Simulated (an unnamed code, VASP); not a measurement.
# Cross-check of Ti32O65 (start site: O_i (6-fold void)) between VASP and the unnamed code

Aim: how closely do two programs agree when they are given the same cell, functional and k mesh? Of the first pair: The structure shown is the start of the unnamed-code relaxation below; VASP solves that cell, so the two are compared at the walk's first step.

Method: plane waves, with VASP 6.6.1 beside it; r2SCAN, in the unnamed code.

## 1. The structure

The cell holds 97 atoms: 32 Ti and 65 O. Its edges and angles: a = 9.092 Å, b = 11.028 Å, c = 9.789 Å, α = 90.0°, β = 90.0°, γ = 90.0°. It derives from TiO2 (TiO2 (Pbcn)). Nearest the centre at fractional (0.000, 0.309, 0.375): O97 at 0.05 Å, O69 at 1.93 Å, O34 at 1.96 Å, O67 at 2.00 Å, O40 at 2.01 Å, O36 at 2.02 Å, O73 at 2.03 Å, Ti17 at 2.27 Å. The cell carries charge −2.

## 2. The unnamed code: relaxation, r2SCAN

The unnamed code runs on its PAW soft_1 files.

The two programs are compared at the cell with which this relaxation starts, whose forces are those of its first step.

File input.yaml:

```yaml
crystal:
  lattice:
    - [9.09218302, 0.0, 0.0]
    - [0.0, 11.02768453, 0.0]
    - [0.0, 0.0, 9.78927108]
  atoms:
    - { symbol: Ti, position: [0.25, 0.33790859, 0.375] }
    - { symbol: Ti, position: [0.0, 0.41209141, 0.125] }
    - { symbol: Ti, position: [0.25, 0.16209141, 0.125] }
    - { symbol: Ti, position: [0.0, 0.08790859, 0.375] }
[... 1 atom line left out ...]
    - { symbol: O, position: [0.11443559, 0.44091888, 0.45958291] }
    - { symbol: O, position: [0.38556441, 0.44091888, 0.29041709] }
[... 4 atom lines left out ...]
    - { symbol: O, position: [0.13556441, 0.19091888, 0.45958291] }
[... 4 atom lines left out ...]
    - { symbol: O, position: [0.36443559, 0.30908112, 0.54041709] }
[... 1 atom line left out ...]
    - { symbol: O, position: [0.38556441, 0.44091888, 0.79041709] }
[... 3 atom lines left out ...]
    - { symbol: O, position: [0.38556441, 0.05908112, 0.54041709] }
[... 9 atom lines left out ...]
    - { symbol: O, position: [0.36443559, 0.69091888, 0.29041709] }
    - { symbol: O, position: [0.11443559, 0.55908112, 0.20958291] }
    - { symbol: O, position: [0.38556441, 0.55908112, 0.04041709] }
    - { symbol: O, position: [0.13556441, 0.69091888, 0.45958291] }
    - { symbol: Ti, position: [0.25, 0.83790859, 0.875] }
    - { symbol: Ti, position: [0.0, 0.91209141, 0.625] }
[... 1 atom line left out ...]
    - { symbol: Ti, position: [0.0, 0.58790859, 0.875] }
    - { symbol: O, position: [0.36443559, 0.80908112, 0.54041709] }
    - { symbol: O, position: [0.11443559, 0.94091888, 0.95958291] }
[... 1 atom line left out ...]
    - { symbol: O, position: [0.13556441, 0.80908112, 0.70958291] }
[... 1 atom line left out ...]
    - { symbol: O, position: [0.11443559, 0.55908112, 0.70958291] }
    - { symbol: O, position: [0.38556441, 0.55908112, 0.54041709] }
    - { symbol: O, position: [0.13556441, 0.69091888, 0.95958291] }
[... 1 atom line left out ...]
    - { symbol: Ti, position: [0.5, 0.41209141, 0.125] }
[... 3 atom lines left out ...]
    - { symbol: O, position: [0.61443559, 0.44091888, 0.45958291] }
[... 1 atom line left out ...]
    - { symbol: O, position: [0.63556441, 0.30908112, 0.20958291] }
[... 5 atom lines left out ...]
    - { symbol: Ti, position: [0.5, 0.41209141, 0.625] }
    - { symbol: Ti, position: [0.75, 0.16209141, 0.625] }
[... 1 atom line left out ...]
    - { symbol: O, position: [0.86443559, 0.30908112, 0.54041709] }
    - { symbol: O, position: [0.61443559, 0.44091888, 0.95958291] }
    - { symbol: O, position: [0.88556441, 0.44091888, 0.79041709] }
    - { symbol: O, position: [0.63556441, 0.30908112, 0.70958291] }
    - { symbol: O, position: [0.86443559, 0.19091888, 0.79041709] }
[... 1 atom line left out ...]
    - { symbol: O, position: [0.88556441, 0.05908112, 0.54041709] }
    - { symbol: O, position: [0.63556441, 0.19091888, 0.95958291] }
    - { symbol: Ti, position: [0.75, 0.83790859, 0.375] }
[... 1 atom line left out ...]
    - { symbol: Ti, position: [0.75, 0.66209141, 0.125] }
    - { symbol: Ti, position: [0.5, 0.58790859, 0.375] }
    - { symbol: O, position: [0.86443559, 0.80908112, 0.04041709] }
[... 1 atom line left out ...]
    - { symbol: O, position: [0.88556441, 0.94091888, 0.29041709] }
[... 3 atom lines left out ...]
    - { symbol: O, position: [0.88556441, 0.55908112, 0.04041709] }
[... 1 atom line left out ...]
    - { symbol: Ti, position: [0.75, 0.83790859, 0.875] }
[... 1 atom line left out ...]
    - { symbol: Ti, position: [0.75, 0.66209141, 0.625] }
[... 7 atom lines left out ...]
    - { symbol: O, position: [0.88556441, 0.55908112, 0.54041709] }
[... 1 atom line left out ...]
    - { symbol: O, position: [0.0, 0.308589, 0.375] }
  host:
    repeats: [2, 2, 2]
    atoms:
      - { symbol: Ti, position: [0.5, 0.67581718, 0.75] }
      - { symbol: Ti, position: [0.0, 0.82418282, 0.25] }
      # ... 10 more atoms of the perfect host
total_charge: -2
basis:
  ecutwfc: 500
  xc_grid: 2
hamiltonian:
  xc: r2scan
  pseudopotentials: { kind: paw, paw: { folder: soft_1 } }
kpoints:
  mp_grid: { grid: [1, 1, 1], shift: [0.25, 0.25, 0.25] }
scf:
  occupations: { method: fixed }
  max_iter: 60
output:
  forces: true
  charged_corrections:
    epsilon: [8.12, 6.56, 7.66]
    static_epsilon: [96.87, 32.6, 88.34]
    defect_position: [0.0, 0.308589, 0.375]
relax:
  f_tol: 0.02
  max_steps: 80
  random_displacement: { amplitude: 0.05, seed: 3311 }
checkpoint:
  write: "../qm2.relax.run"
  compress: false
  write_wavefunctions: true
  write_every: 100000
```

The run is started by

```console
$ dft run input.yaml --threads 32 --pin off --max-ram 56524MiB --backend cuda --events-out ev --progress --plain --runs-dir out --max-vram 78GiB
```

Numbers of over 12 decimals in the logs are rounded to 6 here.

The log of the run:

```text
Engine: dft, aarch64-unknown-linux-gnu
Pseudopotentials: kind: paw
Pseudopotential: Ti, paw, valence charge 12, recommended cutoff 500 eV (meta_gga), soft_1/Ti.paw
Pseudopotential: O, paw, valence charge 6, recommended cutoff 500 eV (meta_gga), soft_1/O.paw
Functional definition: r2SCAN
  parameter k0 = 0.174
  parameter k1 = 0.065
  parameter a1 = 4.9479
  exchange = r2scan_x(k0 = k0, k1 = k1, a1 = a1)
  correlation = r2scan_c
[...]
Crystal: 97 atoms, lattice volume = 981.528 Å³
Basis set: ecut = 500 eV, 24899 PW (Γ), exchange–correlation on 144×162×144 points (8 copies of the dense FFT grid, shifted against one another)
Bands: 485, of which v1, the nominal top of the filled ones, is band 388 counted from 1 (387 counted from 0)
Symmetry: 1 space group operations
k-points: 1
Non-local potential: Ti, projectors of the file, l = 0: 3, l = 1: 2, l = 2: 3, l = 3: 1
Non-local potential: O, projectors of the file, l = 0: 2, l = 1: 2, l = 2: 1
PAW form: soft (Blöchl's): semilocal exchange-correlation on the pseudo side does not see the compensation charge
PAW frozen core: Ti, regenerated for the run's functional (the file was generated under x = pbe(κ = 0.804, μ = 0.219515), c = pbe(β = 0.066725))
PAW frozen core: O, regenerated for the run's functional (the file was generated under x = pbe(κ = 0.804, μ = 0.219515), c = pbe(β = 0.066725))
PAW one-centre angular grid: Ti, 590 points (default); XC on 160 Gauss nodes
PAW one-centre angular grid: O, 302 points (default); XC on 160 Gauss nodes
Initial density: superposition of atomic densities (chi_scale 0.1, normalization cell, long waves kept (reshape's long-wave potential 0.26 eV rms))
Initial wavefunctions: pseudopotential atomic-orbital guess
[...]
Functional: x = r2scan, c = r2scan; τ floored in thin density (d = 2e-4 eV/Å³)
SCF iter   1: F=—  HF=-117217.162989 eV  |F-HF|=—  |Δ(HF+E_count)|=         —  Δρ=1.03e-1  dr2=1.97e2  dr2_τ=1.29e1  ethr=3.10e-3  ⟨swp⟩=3.0  Hψ=1325  notcnv=0  defer=81
preconditioner: auto → Resta (q_TF=auto, 2.624 Å⁻¹)  ε∞=7.1  [insulator: Δε(μ)=0.069 eV  Ē_g=10.915 eV  n_scr=286 (ndim 8)  ℏωp=27.0 eV  f_vac=0.000  ε∞_Penn≈7.1]
SCF iter   2: F=—  HF=-117230.083382 eV  |F-HF|=—  |Δ(HF+E_count)|=    1.29e1  Δρ=9.13e-2  dr2=9.38e1  dr2_τ=1.07e1  ethr=3.10e-3  ⟨swp⟩=4.0  Hψ=1251  notcnv=0  defer=92
[...]
SCF iter  19: F=-117215.411414 eV  HF=-117215.411421 eV  |F-HF|=7.25e-6  |Δ(HF+E_count)|=   2.37e-6  Δρ=2.39e-5  dr2=8.61e-6  dr2_τ=2.22e-7  ethr=1.29e-9  ⟨swp⟩=2.0  Hψ=1282  notcnv=0
SCF 1 converged in 19 iterations: F = -117215.411414 eV  dr2 = 8.61e-6
  greatest PAW one-centre occupation: 1.000 electrons in one spin orbital (limit 2), on the Ti atom at site 3 (counted from 0), in its partial waves of l = 1
relax step   1: F+E_penalty+E_count = -117215.41141352 eV  Δ(F+E_penalty+E_count) = +0.000e0 eV  max|allowed force component| = 3.788e0 eV/Å  Δτ_max = 0.0000 Å  (19 SCF iters, dr2 threshold 1.00e-5 eV, accepted)
[... from here on, the SCF cycles and remarks between the steps are left out ...]
relax step   2: F+E_penalty+E_count = -117220.29325634 eV  Δ(F+E_penalty+E_count) = -4.882e0 eV  max|allowed force component| = 3.333e0 eV/Å  Δτ_max = 0.1970 Å  (10 SCF iters, dr2 threshold 1.00e-4 eV, accepted)
relax step   3: F+E_penalty+E_count = -117222.91601161 eV  Δ(F+E_penalty+E_count) = -2.623e0 eV  max|allowed force component| = 1.513e0 eV/Å  Δτ_max = 0.1951 Å  (7 SCF iters, dr2 threshold 1.00e-4 eV, accepted)
relax step   4: F+E_penalty+E_count = -117223.72642814 eV  Δ(F+E_penalty+E_count) = -8.104e-1 eV  max|allowed force component| = 5.215e-1 eV/Å  Δτ_max = 0.2000 Å  (7 SCF iters, dr2 threshold 1.00e-4 eV, accepted)
relax step   5: F+E_penalty+E_count = -117223.83383315 eV  Δ(F+E_penalty+E_count) = -1.074e-1 eV  max|allowed force component| = 4.112e-1 eV/Å  Δτ_max = 0.1818 Å  (7 SCF iters, dr2 threshold 3.23e-5 eV, accepted)
relax step   6: F+E_penalty+E_count = -117223.86251425 eV  Δ(F+E_penalty+E_count) = -2.868e-2 eV  max|allowed force component| = 9.508e-2 eV/Å  Δτ_max = 0.0442 Å  (6 SCF iters, dr2 threshold 2.01e-5 eV, accepted)
relax step   7: F+E_penalty+E_count = -117223.86622996 eV  Δ(F+E_penalty+E_count) = -3.716e-3 eV  max|allowed force component| = 2.657e-2 eV/Å  Δτ_max = 0.0199 Å  (7 SCF iters, dr2 threshold 5.65e-7 eV, accepted)
relax step   8: F+E_penalty+E_count = -117223.86658817 eV  Δ(F+E_penalty+E_count) = -3.582e-4 eV  max|allowed force component| = 6.470e-3 eV/Å  Δτ_max = 0.0060 Å  (7 SCF iters, accepted)
[...]
SCF converged after 2 iterations
[...]
- { symbol: Ti, position: [0.000382736, 0.594979, 0.875054] }
    - { symbol: O, position: [0.364948, 0.808778, 0.541017] }
    - { symbol: O, position: [0.114700, 0.942262, 0.959644] }
    - { symbol: O, position: [0.386180, 0.940671, 0.788276] }
    - { symbol: O, position: [0.135657, 0.810728, 0.709568] }
    - { symbol: O, position: [0.364773, 0.691572, 0.790451] }
    - { symbol: O, position: [0.114202, 0.562781, 0.711072] }
    - { symbol: O, position: [0.387039, 0.559952, 0.542353] }
    - { symbol: O, position: [0.136112, 0.694684, 0.959937] }
    - { symbol: Ti, position: [0.789031, 0.318435, 0.369150] }
    - { symbol: Ti, position: [0.497335, 0.410014, 0.137203] }
    - { symbol: Ti, position: [0.741117, 0.161793, 0.116284] }
    - { symbol: Ti, position: [0.500077, 0.092170, 0.375056] }
    - { symbol: O, position: [0.865083, 0.309023, 0.041865] }
    - { symbol: O, position: [0.615080, 0.441290, 0.458565] }
    - { symbol: O, position: [0.882871, 0.449340, 0.284153] }
    - { symbol: O, position: [0.640964, 0.309751, 0.209592] }
    - { symbol: O, position: [0.825251, 0.160903, 0.284980] }
    - { symbol: O, position: [0.599912, 0.057366, 0.203575] }
    - { symbol: O, position: [0.883337, 0.058703, 0.037580] }
    - { symbol: O, position: [0.635292, 0.192897, 0.464548] }
    - { symbol: Ti, position: [0.745198, 0.342372, 0.876025] }
    - { symbol: Ti, position: [0.503087, 0.409962, 0.612750] }
    - { symbol: Ti, position: [0.748478, 0.165354, 0.629607] }
    - { symbol: Ti, position: [0.500262, 0.083408, 0.874893] }
    - { symbol: O, position: [0.851528, 0.321024, 0.558858] }
    - { symbol: O, position: [0.614878, 0.443253, 0.960524] }
    - { symbol: O, position: [0.884913, 0.445874, 0.794731] }
    - { symbol: O, position: [0.631569, 0.310091, 0.714168] }
    - { symbol: O, position: [0.864736, 0.193296, 0.793646] }
    - { symbol: O, position: [0.619401, 0.057812, 0.713172] }
    - { symbol: O, position: [0.889516, 0.066750, 0.543608] }
    - { symbol: O, position: [0.629753, 0.193501, 0.954433] }
    - { symbol: Ti, position: [0.752531, 0.836376, 0.375900] }
    - { symbol: Ti, position: [0.499131, 0.912994, 0.129733] }
    - { symbol: Ti, position: [0.748015, 0.663782, 0.125123] }
    - { symbol: Ti, position: [0.500313, 0.575919, 0.375116] }
[...]
- { symbol: Ti, position: [0.750505, 0.839120, 0.873621] }
    - { symbol: Ti, position: [0.501300, 0.913001, 0.620195] }
    - { symbol: Ti, position: [0.745519, 0.663437, 0.622469] }
    - { symbol: Ti, position: [0.500245, 0.585635, 0.874965] }
[...]
- { symbol: O, position: [0.614127, 0.940590, 0.961380] }
    - { symbol: O, position: [0.885677, 0.942277, 0.790123] }
    - { symbol: O, position: [0.636541, 0.810169, 0.709802] }
    - { symbol: O, position: [0.864219, 0.694648, 0.790198] }
    - { symbol: O, position: [0.615911, 0.560348, 0.710339] }
    - { symbol: O, position: [0.886455, 0.563324, 0.540938] }
    - { symbol: O, position: [0.635633, 0.691507, 0.959644] }
    - { symbol: O, position: [-4.43582647725801e-6, 0.264357, 0.373476] }
```

Elapsed: 10 s, on 1 × NVIDIA GB200 (shared by up to 2 runs) with 32 threads of Arm Neoverse V2, shared host; peak memory 2.1 GiB.

## 3. VASP: single point, r2SCAN, start cell, pair 1

The same cell, functional and mesh now go to VASP, with its own data sets.

Lines of VASP's logs that name or quote its potential files are left out.

File INCAR:

```
SYSTEM = Ti32O65
PREC = Accurate
ENCUT = 580
EDIFF = 1E-06
NELM = 120
ISMEAR = 0
SIGMA = 0.01
LREAL = Auto
ALGO = Normal
METAGGA = R2SCAN
LASPH = .TRUE.
NELECT = 776
NBANDS = 456
LORBIT = 11
LWAVE = .FALSE.
LCHARG = .FALSE.
ISIF = 2
ISYM = 0
GGA_COMPAT = .FALSE.
EFERMI = MIDGAP
LMIXTAU = .TRUE.
NCORE = 2
```

File POSCAR:

```
Ti32O65
1.0
    9.0921830200      0.0000000000      0.0000000000
    0.0000000000     11.0276845349      0.0000000000
    0.0000000000      0.0000000000      9.7892710761
Ti O
32 65
Direct
    0.2490663678      0.3375477407      0.3699829101
    0.9969163621      0.4158448662      0.1250808145
    0.2513265511      0.1640547473      0.1294359907
    0.0052772805      0.0868130564      0.3742647406
[... 1 atom line left out ...]
    0.9970207375      0.4154804198      0.6230363786
    0.2463585472      0.1642272223      0.6279766851
[... 4 atom lines left out ...]
    0.0048231541      0.5871367629      0.3772943840
[... 4 atom lines left out ...]
    0.7526171641      0.3387065515      0.3794012824
[... 1 atom line left out ...]
    0.7465983675      0.1635470252      0.1213370220
[... 3 atom lines left out ...]
    0.7551402105      0.1623270048      0.6232042154
[... 9 atom lines left out ...]
    0.3663882472      0.3116484688      0.0442163667
    0.1180703245      0.4384452588      0.4569510810
    0.3894136306      0.4441065561      0.2910585454
    0.1302357198      0.3090549960      0.2083210266
    0.3658516324      0.1898531821      0.2952042065
    0.1095451992      0.0573206459      0.2108172288
[... 1 atom line left out ...]
    0.1384198929      0.1905190517      0.4639247360
    0.3646330032      0.3097135205      0.5353627414
    0.1129336044      0.4418186778      0.9547751745
[... 1 atom line left out ...]
    0.1409488785      0.3083150401      0.7101594129
[... 1 atom line left out ...]
    0.1135599666      0.0590370533      0.7045407106
    0.3854234998      0.0635643863      0.5411681788
    0.1344137043      0.1865423329      0.9603822314
[... 1 atom line left out ...]
    0.1112130055      0.9425540753      0.4558766394
[... 3 atom lines left out ...]
    0.1134983752      0.5625791144      0.2064520417
[... 1 atom line left out ...]
    0.1407804921      0.6906719154      0.4579891562
[... 5 atom lines left out ...]
    0.1115909125      0.5624591437      0.7117338917
    0.3812936885      0.5563648453      0.5394216749
[... 1 atom line left out ...]
    0.8674394238      0.3128276828      0.0397162360
    0.6154537351      0.4450847306      0.4613636669
    0.8840290591      0.4401602154      0.2855875558
    0.6391705916      0.3111434671      0.2126605734
    0.8660272217      0.1950734076      0.2918312281
[... 1 atom line left out ...]
    0.8849528196      0.0576153587      0.0356172587
    0.6397196347      0.1931062675      0.4573197499
    0.8686136193      0.3067039132      0.5423813437
[... 1 atom line left out ...]
    0.8804147455      0.4394948899      0.7896181381
    0.6387902649      0.3058684703      0.7075796498
    0.8677060264      0.1873340676      0.7896731983
[... 1 atom line left out ...]
    0.8852315206      0.0607832041      0.5356931031
[... 3 atom lines left out ...]
    0.8879780557      0.9381408189      0.2870601885
[... 1 atom line left out ...]
    0.8647933046      0.6936611195      0.2944710569
[... 1 atom line left out ...]
    0.8883259369      0.5579660880      0.0361824693
[... 7 atom lines left out ...]
    0.8897491375      0.5588096921      0.5371174175
[... 1 atom line left out ...]
    0.0031441294      0.3087511244      0.3708135133
```

File KPOINTS:

```
Points of the shifted mesh
1
Reciprocal
 0.2500000000  0.2500000000  0.2500000000 1
```

PAW data sets: Ti_sv and O (PBE family, release 64).

The run is started by

```console
$ mpirun -np 8 vasp_std
```

The log of the run:

```text
[banner, memory and clock lines left out]
running    8 mpi-ranks, on    1 nodes
[...]
|                                                                             |
|               ----> ADVICE to this user running VASP <----                  |
|                                                                             |
|     You enforced a specific xc type in the INCAR file but a different       |
|     [... a line on the potential file left out ...]
|     I HOPE YOU KNOW WHAT YOU ARE DOING!                                     |
|                                                                             |

 LDA part: xc-table for (None), standard interpolation
 POSCAR, INCAR and KPOINTS ok, starting setup
[...]
entering main loop
       N       E                     dE             d eps       ncg     rms          rms(c)
DAV:   1     0.144051308450E+05    0.14405E+05   -0.40078E+05   912   0.226E+03
DAV:   2     0.205467417568E+04   -0.12350E+05   -0.11888E+05   912   0.717E+02
DAV:   3    -0.121318078390E+04   -0.32679E+04   -0.31325E+04  1112   0.309E+02
DAV:   4    -0.158671855769E+04   -0.37354E+03   -0.37214E+03  1256   0.110E+02
DAV:   5    -0.161857806150E+04   -0.31860E+02   -0.31843E+02  1448   0.266E+01BRMIX: very serious problems
 the old and the new charge density differ
 old charge density:   774.00000 new  776.00000
    0.129E+02
DAV:   6    -0.123154021126E+04    0.38704E+03   -0.16072E+03  1264   0.108E+02    0.528E+01
DAV:   7    -0.115290648421E+04    0.78634E+02   -0.22255E+02  1456   0.321E+01    0.325E+01
DAV:   8    -0.113918356181E+04    0.13723E+02   -0.79782E+01  1344   0.164E+01    0.174E+01
DAV:   9    -0.111172189199E+04    0.27462E+02   -0.15133E+02  1248   0.171E+01    0.278E+01
[...]
DAV:  28    -0.109934609081E+04   -0.57372E-06   -0.11682E-05  1064   0.874E-03    0.191E-02
DAV:  29    -0.109934608931E+04    0.14955E-05   -0.63882E-06   752   0.438E-03    0.571E-03
DAV:  30    -0.109934608941E+04   -0.10400E-06   -0.29158E-06   672   0.332E-03
   1 F= -.10993461E+04 E0= -.10993461E+04  d E =-.710698E-05
```

OUTCAR, selected parts (step 3):

```text
  FREE ENERGIE OF THE ION-ELECTRON SYSTEM (eV)
  ---------------------------------------------------
  free  energy   TOTEN  =     -1099.3460894137 eV

  energy  without entropy=    -1099.3460823067  energy(sigma->0) =    -1099.34608586
```

This run has no spin polarisation, so a moment on Ti, if there is one, isn't seen.

## 4. Side by side

Known differences besides the potentials themselves: VASP keeps PBE cores, the unnamed code makes them for the functional; fixed occupations in the unnamed code, narrow Gaussian smearing in VASP; the cutoff is 500 eV in the unnamed code and 580 eV in VASP (PREC = Accurate, projectors in real space); in our runs with r2SCAN, forces from VASP's data set Ti_sv part from the unnamed code's all-electron ones, so neither program is the reference here. Total energies have different zeros and are not compared.

Forces on 10 of the 97 atoms, those with the largest forces and the largest differences (eV/Å; atoms numbered as in POSCAR):

```csv
atom,"unnamed code x, y, z","VASP x, y, z"
Ti14,"1.532, 0.782, 0.268","1.567, 0.918, 0.276"
Ti20,"0.999, -0.933, 1.316","1.052, -1.065, 1.376"
Ti30,"0.211, 1.230, -2.118","0.223, 1.357, -2.170"
O34,"-0.051, 3.608, 1.979","-0.074, 3.699, 2.010"
O36,"2.851, -0.479, -3.643","2.871, -0.535, -3.656"
O40,"3.071, -2.245, 1.831","3.076, -2.185, 1.824"
O67,"-0.864, 3.788, -1.536","-0.863, 3.860, -1.520"
O69,"-3.184, -2.603, -2.216","-3.215, -2.580, -2.248"
O73,"-1.523, 0.158, 2.935","-1.558, 0.087, 2.930"
O97,"0.076, -2.654, 0.580","0.076, -2.665, 0.588"
```

The forces differ by 48 meV/Å r.m.s., which is 5.5 % of the r.m.s. force of 0.868 eV/Å (both taken over all components). The cell carries a charge of -2 e against a uniform background, so its pressure also hangs on how the neutralising background is counted, and in a defect's cell a gap may be the spacing between its levels.

## 5. The unnamed code: relaxation, r2SCAN

This run makes the geometry at which the two programs are then compared.

The structure compared here is the end of the unnamed-code relaxation.

This is the run of step 2 again, met here at its other cell.

(Part 1 of 2 ends here.)

[Lines on the potential files, build, host, timing and source positions are cut from VASP's logs without a mark.]

[Logs are printed without paths, hosts, clocks, repeated set-up lines and the standing remarks that a program may print on its own settings, such as how far it seeks lower states.]

[Hosts, paths, dates, database ids (printed as entryN), source tags and the programs' standing remarks are cut or masked in the printed files.]

[VASP runs that did not converge can be left out without a line of their own.]
